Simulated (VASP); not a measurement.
Sn (diamond): the cohesive energy from VASP (plane waves, PAW) at several levels of theory. Atoms are spin-polarised in a large box without symmetry, with the spin fixed by Hund's rule, and may not be in the lowest state of each functional; no zero-point energy is added. Spin–orbit coupling is left out. It would lower the free tin atom more than the crystal, and so lower every cohesive energy here: PBE's close match with measurement rests partly on its absence.

| level | cohesive energy (eV/atom) | error against measurement |
|---|---|---|
| LDA | 3.99 | +26.2 % |
| PBE | 3.18 | +0.7 % |
| RPBE | 2.77 | -12.2 % |
| PBE-D3(BJ) | 3.47 | +9.8 % |
| SCAN | 3.40 | +7.6 % |
| r2SCAN | 3.26 | +3.1 % |

Measured: 3.16 eV/atom at 0 K (as given by Daniel Mejia-Rodriguez et al., Physical Review B (2018), arXiv:1807.09216; static lattice: zero-point vibration energy added).

The cell of the LDA run:

```
Sn
1.0
    0.00000     3.23763     3.23763
    3.23763     0.00000     3.23763
    3.23763     3.23763     0.00000
Sn
2
Cartesian
  0.00000   0.00000   0.00000
  1.61881   1.61881   1.61881
```

Only levels that ran to the end are used. Left out are those held back, those with too coarse a band path, GW runs whose mesh misses a band edge, hybrids' fits of cells that aren't cubic and levels without matching references; a question may draw on a part of the rest.

The compound is Sn in the diamond structure, grey tin, stable below 13 °C.
